Of three density functionals carried through for solid chlorine, the last gives almost exactly the measured volume, yet one axis comes out 6.1 % too long and another 5.3 % too short. Only the third axis matches, to 0.1 %. The volume owes its agreement to two large misses of opposite sign, and the pressure at which that volume was measured turns out to be in doubt as well.

The measurement comes from "Band gap closure, incommensurability and molecular dissociation of dense chlorine" (2019, doi:10.1038/s41467-019-09108-x). Chlorine was condensed on cold diamond anvils, brought to room temperature and compressed. X-ray diffraction on the crystallised sample gave an orthorhombic Cmce cell with four Cl₂ molecules. The molecules lie flat in layers spanned by b and c, and the layers are stacked along a.

quantity, as the paper describes it     measured         unit  conditions                  method                    source
a of oC8 just after crystallisation  5.8655 ± 0.0007  Å     room temperature, 1.15 GPa  powder X-ray diffraction  this paper
b of oC8 just after crystallisation  4.1937 ± 0.0002  Å     room temperature, 1.15 GPa  powder X-ray diffraction  this paper
c of oC8 just after crystallisation  7.9455 ± 0.0004  Å     room temperature, 1.15 GPa  powder X-ray diffraction  this paper

The small errors on the axes do not include the pressure. Crystallisation is put at 1.15 ± 0.30 GPa, on a scale set by ruby fluorescence; that the cell belongs to this same pressure is implied, not stated.

The target is a mean miss of 0.5 % or less over the three axes. That suffices, because it is already finer than the known pressure lets one test. In the PBE+D3(BJ) runs, going from zero pressure to 1.15 GPa shortens a by about 0.34 Å, so an uncertainty of 0.3 GPa is worth nearly 0.1 Å, more than 1 % of that axis. The runs also leave out zero-point and thermal pressure, which lengthen the axes of a molecular crystal by roughly 1 % or more, as recalled. A sound static calculation should therefore come out slightly short on every axis.

The climb begins with LDA in VASP 6.6.1. LDA contains no dispersion forces, but it usually binds molecules too tightly, which can partly stand in for them. In the input, ISIF = 3 relaxes cell and atoms together and PSTRESS = 11.5, in kilobar, sets the pressure. In the final lattice vectors, a is twice the first component and b twice the second.

The input:

    === INCAR ===
    SYSTEM = Cl
    ALGO     = Normal         ! electronic algorithm
    EDIFF    = 1E-7           ! SCF threshold, eV
    EDIFFG   = -0.005         ! ionic threshold
    ENCUT    = 600            ! plane-wave cutoff, eV
    IBRION   = 2              ! ionic algorithm
    ISIF     = 3              ! what is computed and relaxed
    ISMEAR   = 0              ! smearing method
    LASPH    = .TRUE.         ! aspherical terms in the spheres
    LCHARG   = .FALSE.        ! write CHGCAR
    LREAL    = .FALSE.        ! projectors in reciprocal space
    LWAVE    = .FALSE.        ! write WAVECAR
    NELM     = 80             ! most SCF steps
    NSW      = 90             ! ionic steps
    PREC     = Accurate       ! precision mode
    PSTRESS  = 11.5
    SIGMA    = 0.03           ! smearing width, eV
    === KPOINTS ===
    k-points
    0
    G
      8 8 4
      0 0 0
    === POSCAR ===
    Cl
    1.0
        2.9781318282     -1.8454734553      0.0000000000
        2.9781318282      1.8454734553     -0.0000000000
        0.0000000000      0.0000000000      7.7192871217
      Cl
         4
    Direct
         0.8600178482603859    0.1399821517396141    0.1133680293282539
         0.6399821517396141    0.3600178482603860    0.6133680293282541
         0.1399821517396141    0.8600178482603859    0.8866319706717459
         0.3600178482603860    0.6399821517396141    0.3866319706717463
    === PAW datasets ===
    Cl (LDA set)
    [the cell comes from an earlier relaxation]

Run as:

    mpirun -np 1 vasp_std > vasp.out

Printed output ([...] marks what is left out):

    --- OSZICAR ---
       1 F= -.85094884E+01 E0= -.85094884E+01  d E =-.850949E+01
       2 F= -.85095011E+01 E0= -.85095011E+01  d E =-.127571E-04
       3 F= -.85095179E+01 E0= -.85095179E+01  d E =-.294868E-04
       4 F= -.85095223E+01 E0= -.85095223E+01  d E =-.438779E-05
       5 F= -.85095334E+01 E0= -.85095334E+01  d E =-.155382E-04
       6 F= -.85095465E+01 E0= -.85095465E+01  d E =-.286620E-04
    --- OUTCAR ---
    The static configuration has the point symmetry C_2h.
     Subroutine INISYM returns: Found  8 space group operations
     Found     63 irreducible k-points:
    [...]
      in kB       11.7846033     11.5250688     11.7153387      0.0000000      0.0000000      0.0000000
      external PRESSURE =       0.1750036 kB  Pullay stress =      11.5000000 kB
    [...]
     VOLUME and BASIS-vectors are now :
      energy-cutoff  :      600.00
      volume of cell :       84.76
          direct lattice vectors                 reciprocal lattice vectors
         2.978163690 -1.840729555  0.000000000     0.167888690 -0.271631429  0.000000000
         2.978163690  1.840729555 -0.000000000     0.167888690  0.271631429 -0.000000000
         0.000000000  0.000000000  7.730562429     0.000000000  0.000000000  0.129356694
    [...]
     POSITION                                       TOTAL-FORCE (eV/Angst)
          2.97816     -1.32597      0.87608         0.000000     -0.001768      0.002903
          2.97816     -0.51476      4.74136         0.000000      0.001768      0.002903
          2.97816      1.32597      6.85448         0.000000      0.001768     -0.002903
          2.97816      0.51476      2.98920         0.000000     -0.001768     -0.002903
    [...]
      FREE ENERGIE OF THE ION-ELECTRON SYSTEM (eV)
      free  energy   TOTEN  =        -9.1179152846 eV
      energy  without entropy=       -9.1179152846  energy(sigma->0) =       -9.11791528
    [...]
      enthalpy is  TOTEN    =        -8.5095465380 eV   P V=        0.6083687465
    [...]
     reached required accuracy - stopping structural energy minimisation
    [...]

It took 2.3 min of wall time (2.3 min of CPU time) on 1 MPI rank of Intel Xeon Platinum 8488C (Sapphire Rapids), shared host; peak memory 0.22 GiB.

This run continued from an earlier relaxation, which started from the measured axes with looser thresholds.

The input, as changes against the previous one (- removed, + added):

    -INCAR: EDIFF = 1E-7
    -INCAR: EDIFFG = -0.005
    +INCAR: EDIFF = 1E-6
    +INCAR: EDIFFG = -0.01
    -POSCAR: 2.97813 -1.84547 0.00000
    -POSCAR: 2.97813 1.84547 -0.00000
    -POSCAR: 0.00000 0.00000 7.71929
    +POSCAR: 2.93275 -2.09685 0.00000
    +POSCAR: 2.93275 2.09685 0.00000
    +POSCAR: 0.00000 0.00000 7.94550
    -POSCAR: 0.86002 0.13998 0.11337
    -POSCAR: 0.63998 0.36002 0.61337
    -POSCAR: 0.13998 0.86002 0.88663
    -POSCAR: 0.36002 0.63998 0.38663
    +POSCAR: 0.87000 0.13000 0.10000
    +POSCAR: 0.63000 0.37000 0.60000
    +POSCAR: 0.13000 0.87000 0.90000
    +POSCAR: 0.37000 0.63000 0.40000
    -PAW: [the cell comes from an earlier relaxation]

Command:

    mpirun -np 1 vasp_std > vasp.out

Printed output ([...] marks what is left out):

    --- OSZICAR ---
       1 F= -.82022549E+01 E0= -.82022549E+01  d E =-.820225E+01
       2 F= -.81351787E+01 E0= -.81351787E+01  d E =0.670762E-01
       3 F= -.82937685E+01 E0= -.82937685E+01  d E =-.915136E-01
    [...]
      28 F= -.85098846E+01 E0= -.85098846E+01  d E =-.419822E-04
      29 F= -.85099903E+01 E0= -.85099903E+01  d E =-.147722E-03
      30 F= -.85101112E+01 E0= -.85101112E+01  d E =-.268605E-03
    --- OUTCAR ---
    The static configuration has the point symmetry C_2h.
     Subroutine INISYM returns: Found  8 space group operations
     Found     63 irreducible k-points:
    [...]
      in kB       11.4762857     10.9442170     11.7470627      0.0000000      0.0000000      0.0000000
      external PRESSURE =      -0.1108115 kB  Pullay stress =      11.5000000 kB
    [...]
     VOLUME and BASIS-vectors are now :
      energy-cutoff  :      600.00
      volume of cell :       84.85
          direct lattice vectors                 reciprocal lattice vectors
         2.978131828 -1.845473455  0.000000000     0.167890486 -0.270933184  0.000000000
         2.978131828  1.845473455 -0.000000000     0.167890486  0.270933184 -0.000000000
         0.000000000  0.000000000  7.719287122     0.000000000  0.000000000  0.129545641
    [...]
     POSITION                                       TOTAL-FORCE (eV/Angst)
          2.97813     -1.32881      0.87512         0.000000     -0.002352     -0.001795
          2.97813     -0.51667      4.73476         0.000000      0.002352     -0.001795
          2.97813      1.32881      6.84417         0.000000      0.002352      0.001795
          2.97813      0.51667      2.98452         0.000000     -0.002352      0.001795
    [...]
      FREE ENERGIE OF THE ION-ELECTRON SYSTEM (eV)
      free  energy   TOTEN  =        -9.1191517004 eV
      energy  without entropy=       -9.1191517004  energy(sigma->0) =       -9.11915170
    [...]
      enthalpy is  TOTEN    =        -8.5101112058 eV   P V=        0.6090404946
    [...]
     reached required accuracy - stopping structural energy minimisation
    [...]

Time: 15 min of wall time (15 min of CPU time) on 1 MPI rank of Intel Xeon Platinum 8488C (Sapphire Rapids), shared host; peak memory 0.24 GiB.

Between the two runs half of b moves only from 1.845 to 1.841 Å, so incomplete relaxation cannot account for LDA's miss. That miss is −12.2 % in b, with −2.7 % in c and +1.5 % in a. The mean is about 5.5 %, far from the target. The good value of a comes with layers that are squeezed much too tightly within their own plane. The next rung should loosen this grip.

PBE, which adds the density gradient, does loosen it: b is now 2.4 % short and c 2.0 % long. With no dispersion to hold the layers together, however, a is 12.9 % too long. The mean miss is about 5.8 %, no real change from LDA. What is missing is attraction between the layers, and a dispersion correction should supply it at almost no extra cost.

That correction is D3(BJ), switched on by IVDW = 12.

Input file:

    === INCAR ===
    SYSTEM = Cl
    PREC = Accurate
    ENCUT = 600
    EDIFF = 1E-7
    ISMEAR = 0
    SIGMA = 0.03
    LREAL = .FALSE.
    LASPH = .TRUE.
    NELM = 80
    ALGO = Normal
    ISIF = 3
    LWAVE = .FALSE.
    LCHARG = .FALSE.
    GGA = PE
    IVDW = 12
    IBRION = 2
    NSW = 90
    EDIFFG = -0.005
    PSTRESS = 11.5
    === KPOINTS ===
    Automatic mesh
    0
    G
      8 8 4
      0 0 0
    === POSCAR ===
    Cl
    1.0
        3.1023939909     -1.9877451268      0.0000000000
        3.1023939909      1.9877451268     -0.0000000000
        0.0000000000      0.0000000000      7.9416682909
      Cl
         4
    Direct
         0.8703840594229076    0.1296159405770922    0.1095384673170463
         0.6296159405770922    0.3703840594229079    0.6095384673170461
         0.1296159405770922    0.8703840594229076    0.8904615326829539
         0.3703840594229079    0.6296159405770922    0.3904615326829537
    === PAW datasets ===
    Cl (PBE set)
    [the cell comes from an earlier relaxation]

Run as:

    mpirun -np 1 vasp_std > vasp.out

Output ([...] marks what is left out):

    --- OSZICAR ---
       1 F= -.72218644E+01 E0= -.72218644E+01  d E =-.722186E+01
       2 F= -.72218763E+01 E0= -.72218763E+01  d E =-.119005E-04
       3 F= -.72218861E+01 E0= -.72218861E+01  d E =-.216810E-04
    [...]
       6 F= -.72218896E+01 E0= -.72218896E+01  d E =-.356519E-05
       7 F= -.72218951E+01 E0= -.72218951E+01  d E =-.899187E-05
       8 F= -.72218968E+01 E0= -.72218968E+01  d E =-.106880E-04
    --- OUTCAR ---
    The static configuration has the point symmetry C_2h.
     Subroutine INISYM returns: Found  8 space group operations
     Found     63 irreducible k-points:
    [...]
      in kB      11.34535    11.22318    11.61012     0.00000     0.00000     0.00000
      external pressure =       -0.11 kB  Pullay stress =       11.50 kB
    [...]
     VOLUME and BASIS-vectors are now :
      energy-cutoff  :      600.00
      volume of cell :       98.21
          direct lattice vectors                 reciprocal lattice vectors
         3.111324386 -1.985128608 -0.000000000     0.160703269 -0.251872850  0.000000000
         3.111324386  1.985128608  0.000000000     0.160703269  0.251872850 -0.000000000
         0.000000000  0.000000000  7.950257623     0.000000000 -0.000000000  0.125782088
    [...]
     POSITION                                       TOTAL-FORCE (eV/Angst)
          3.11132     -1.47128      0.87076         0.000000     -0.000120      0.002710
          3.11132     -0.51385      4.84589         0.000000      0.000120      0.002710
          3.11132      1.47128      7.07949         0.000000      0.000120     -0.002710
          3.11132      0.51385      3.10437         0.000000     -0.000120     -0.002710
    [...]
      FREE ENERGIE OF THE ION-ELECTRON SYSTEM (eV)
      free  energy   TOTEN  =        -7.9268047017 eV
      energy  without entropy=       -7.9268047017  energy(sigma->0) =       -7.92680470
    [...]
      enthalpy is  TOTEN    =        -7.2218967711 eV   P V=        0.7049079306
    [...]
     reached required accuracy - stopping structural energy minimisation
    [...]

It took 3.5 min of wall time (3.5 min of CPU time) on 1 MPI rank of Intel Xeon 6975P-C (Granite Rapids), shared host; peak memory 0.29 GiB.

Each of the three relaxation chains took well under an hour on one core, but on different processors, so their costs are not ranked.

quantity                      unit  measured         LDA: value, miss         PBE: value, miss         PBE+D3(BJ): value, miss
Lattice constant a, 1.15 GPa  Å     5.8655 ± 0.0007  5.956, +0.091 (+1.5 %)   6.620, +0.754 (+12.9 %)  6.223, +0.357 (+6.1 %)
Lattice constant b, 1.15 GPa  Å     4.1937 ± 0.0002  3.681, −0.512 (−12.2 %)  4.094, −0.099 (−2.4 %)   3.970, −0.223 (−5.3 %)
Lattice constant c, 1.15 GPa  Å     7.9455 ± 0.0004  7.731, −0.215 (−2.7 %)   8.101, +0.156 (+2.0 %)   7.950, +0.005 (+0.1 %)

The correction halves the error in a and brings c into place, but b, which needed no further pull, shrinks to 5.3 % below the measured value. The mean miss is about 3.8 %, and no level meets the target. With r2SCAN at the same pressure, a first relaxation finished with a, b and c at about 6.17, 4.02 and 8.10 Å, which is +5.1, −4.2 and +1.9 % from the measured axes. The second relaxation, started from that cell, timed out with the volume hardly changed, at 100.21 Å³ against 100.26 Å³. This level is therefore left out of the table, but it shows the same long a and short b.

Could the wrong pressure explain the shape? At a higher pressure the PBE+D3(BJ) value of a would approach experiment, but b would fall further below it and c would drop below it too. At a lower one a gets worse, and even at zero pressure b is only 4.097 Å, still short of the measured 4.1937 Å. No single pressure fits. Heat does not help either: allowing for it would ease the miss in b by a fifth or so and enlarge the one in a. Stress that was not quite hydrostatic may have distorted the sample a little, but the cold crystal at ambient pressure points the same way. Its axes, as recalled, are roughly 6.1, 4.4 and 8.2 Å, whereas PBE+D3(BJ) at zero pressure gives 6.563, 4.097 and 8.116 Å. The same distortion is there without heat or load, so most of it belongs to the calculation.

The molecule itself is a minor part of the fault. The printed positions put its bond at 2.03 Å in LDA and 2.02 Å in PBE+D3(BJ), a few hundredths longer than the 1.994 Å that the paper cites for ambient pressure. The large error lies between molecules. The closest contacts within a layer are about 2.8 Å in LDA and 3.0 Å in PBE+D3(BJ); the cold crystal has roughly 3.3 Å, as recalled, of which pressure should remove one or two tenths. Theory offers a reason: functionals of this kind let charge spread too easily from one halogen molecule to the next, which overbinds just these contacts. All three levels do make b too short. The long a may then follow, because adjacent layers are offset by half of b and nest less deeply as b closes up, but that is conjecture. A relaxation with a hybrid functional plus dispersion would test both ideas.

The largest doubt concerns the pressure of the measured cell. Its axes give about 24.4 Å³ per atom, and PBE+D3(BJ) gives 24.55 Å³, against 21.19 Å³ for LDA and 27.45 Å³ for PBE. But the paper's own equation of state, fitted up to far higher pressures, gives about 26.3 Å³ at 1.15 GPa and reaches 24.4 Å³ only near 2.4 GPa. Judged by that curve, PBE+D3(BJ) is about 7 % too small, PBE about 4 % too large and LDA about 19 % too small; since the curve holds at room temperature, the allowance for heat would shrink the first miss and enlarge the second. Either the fit is loose at its low end or the cell was measured at about twice the pressure assumed here. The paper cites a separate structure determination at 1.45 GPa without quoting its cell; that cell, or one refined together with its own ruby reading, would help to decide, and until then neither the near-perfect volume nor the match in c can be counted as a success.
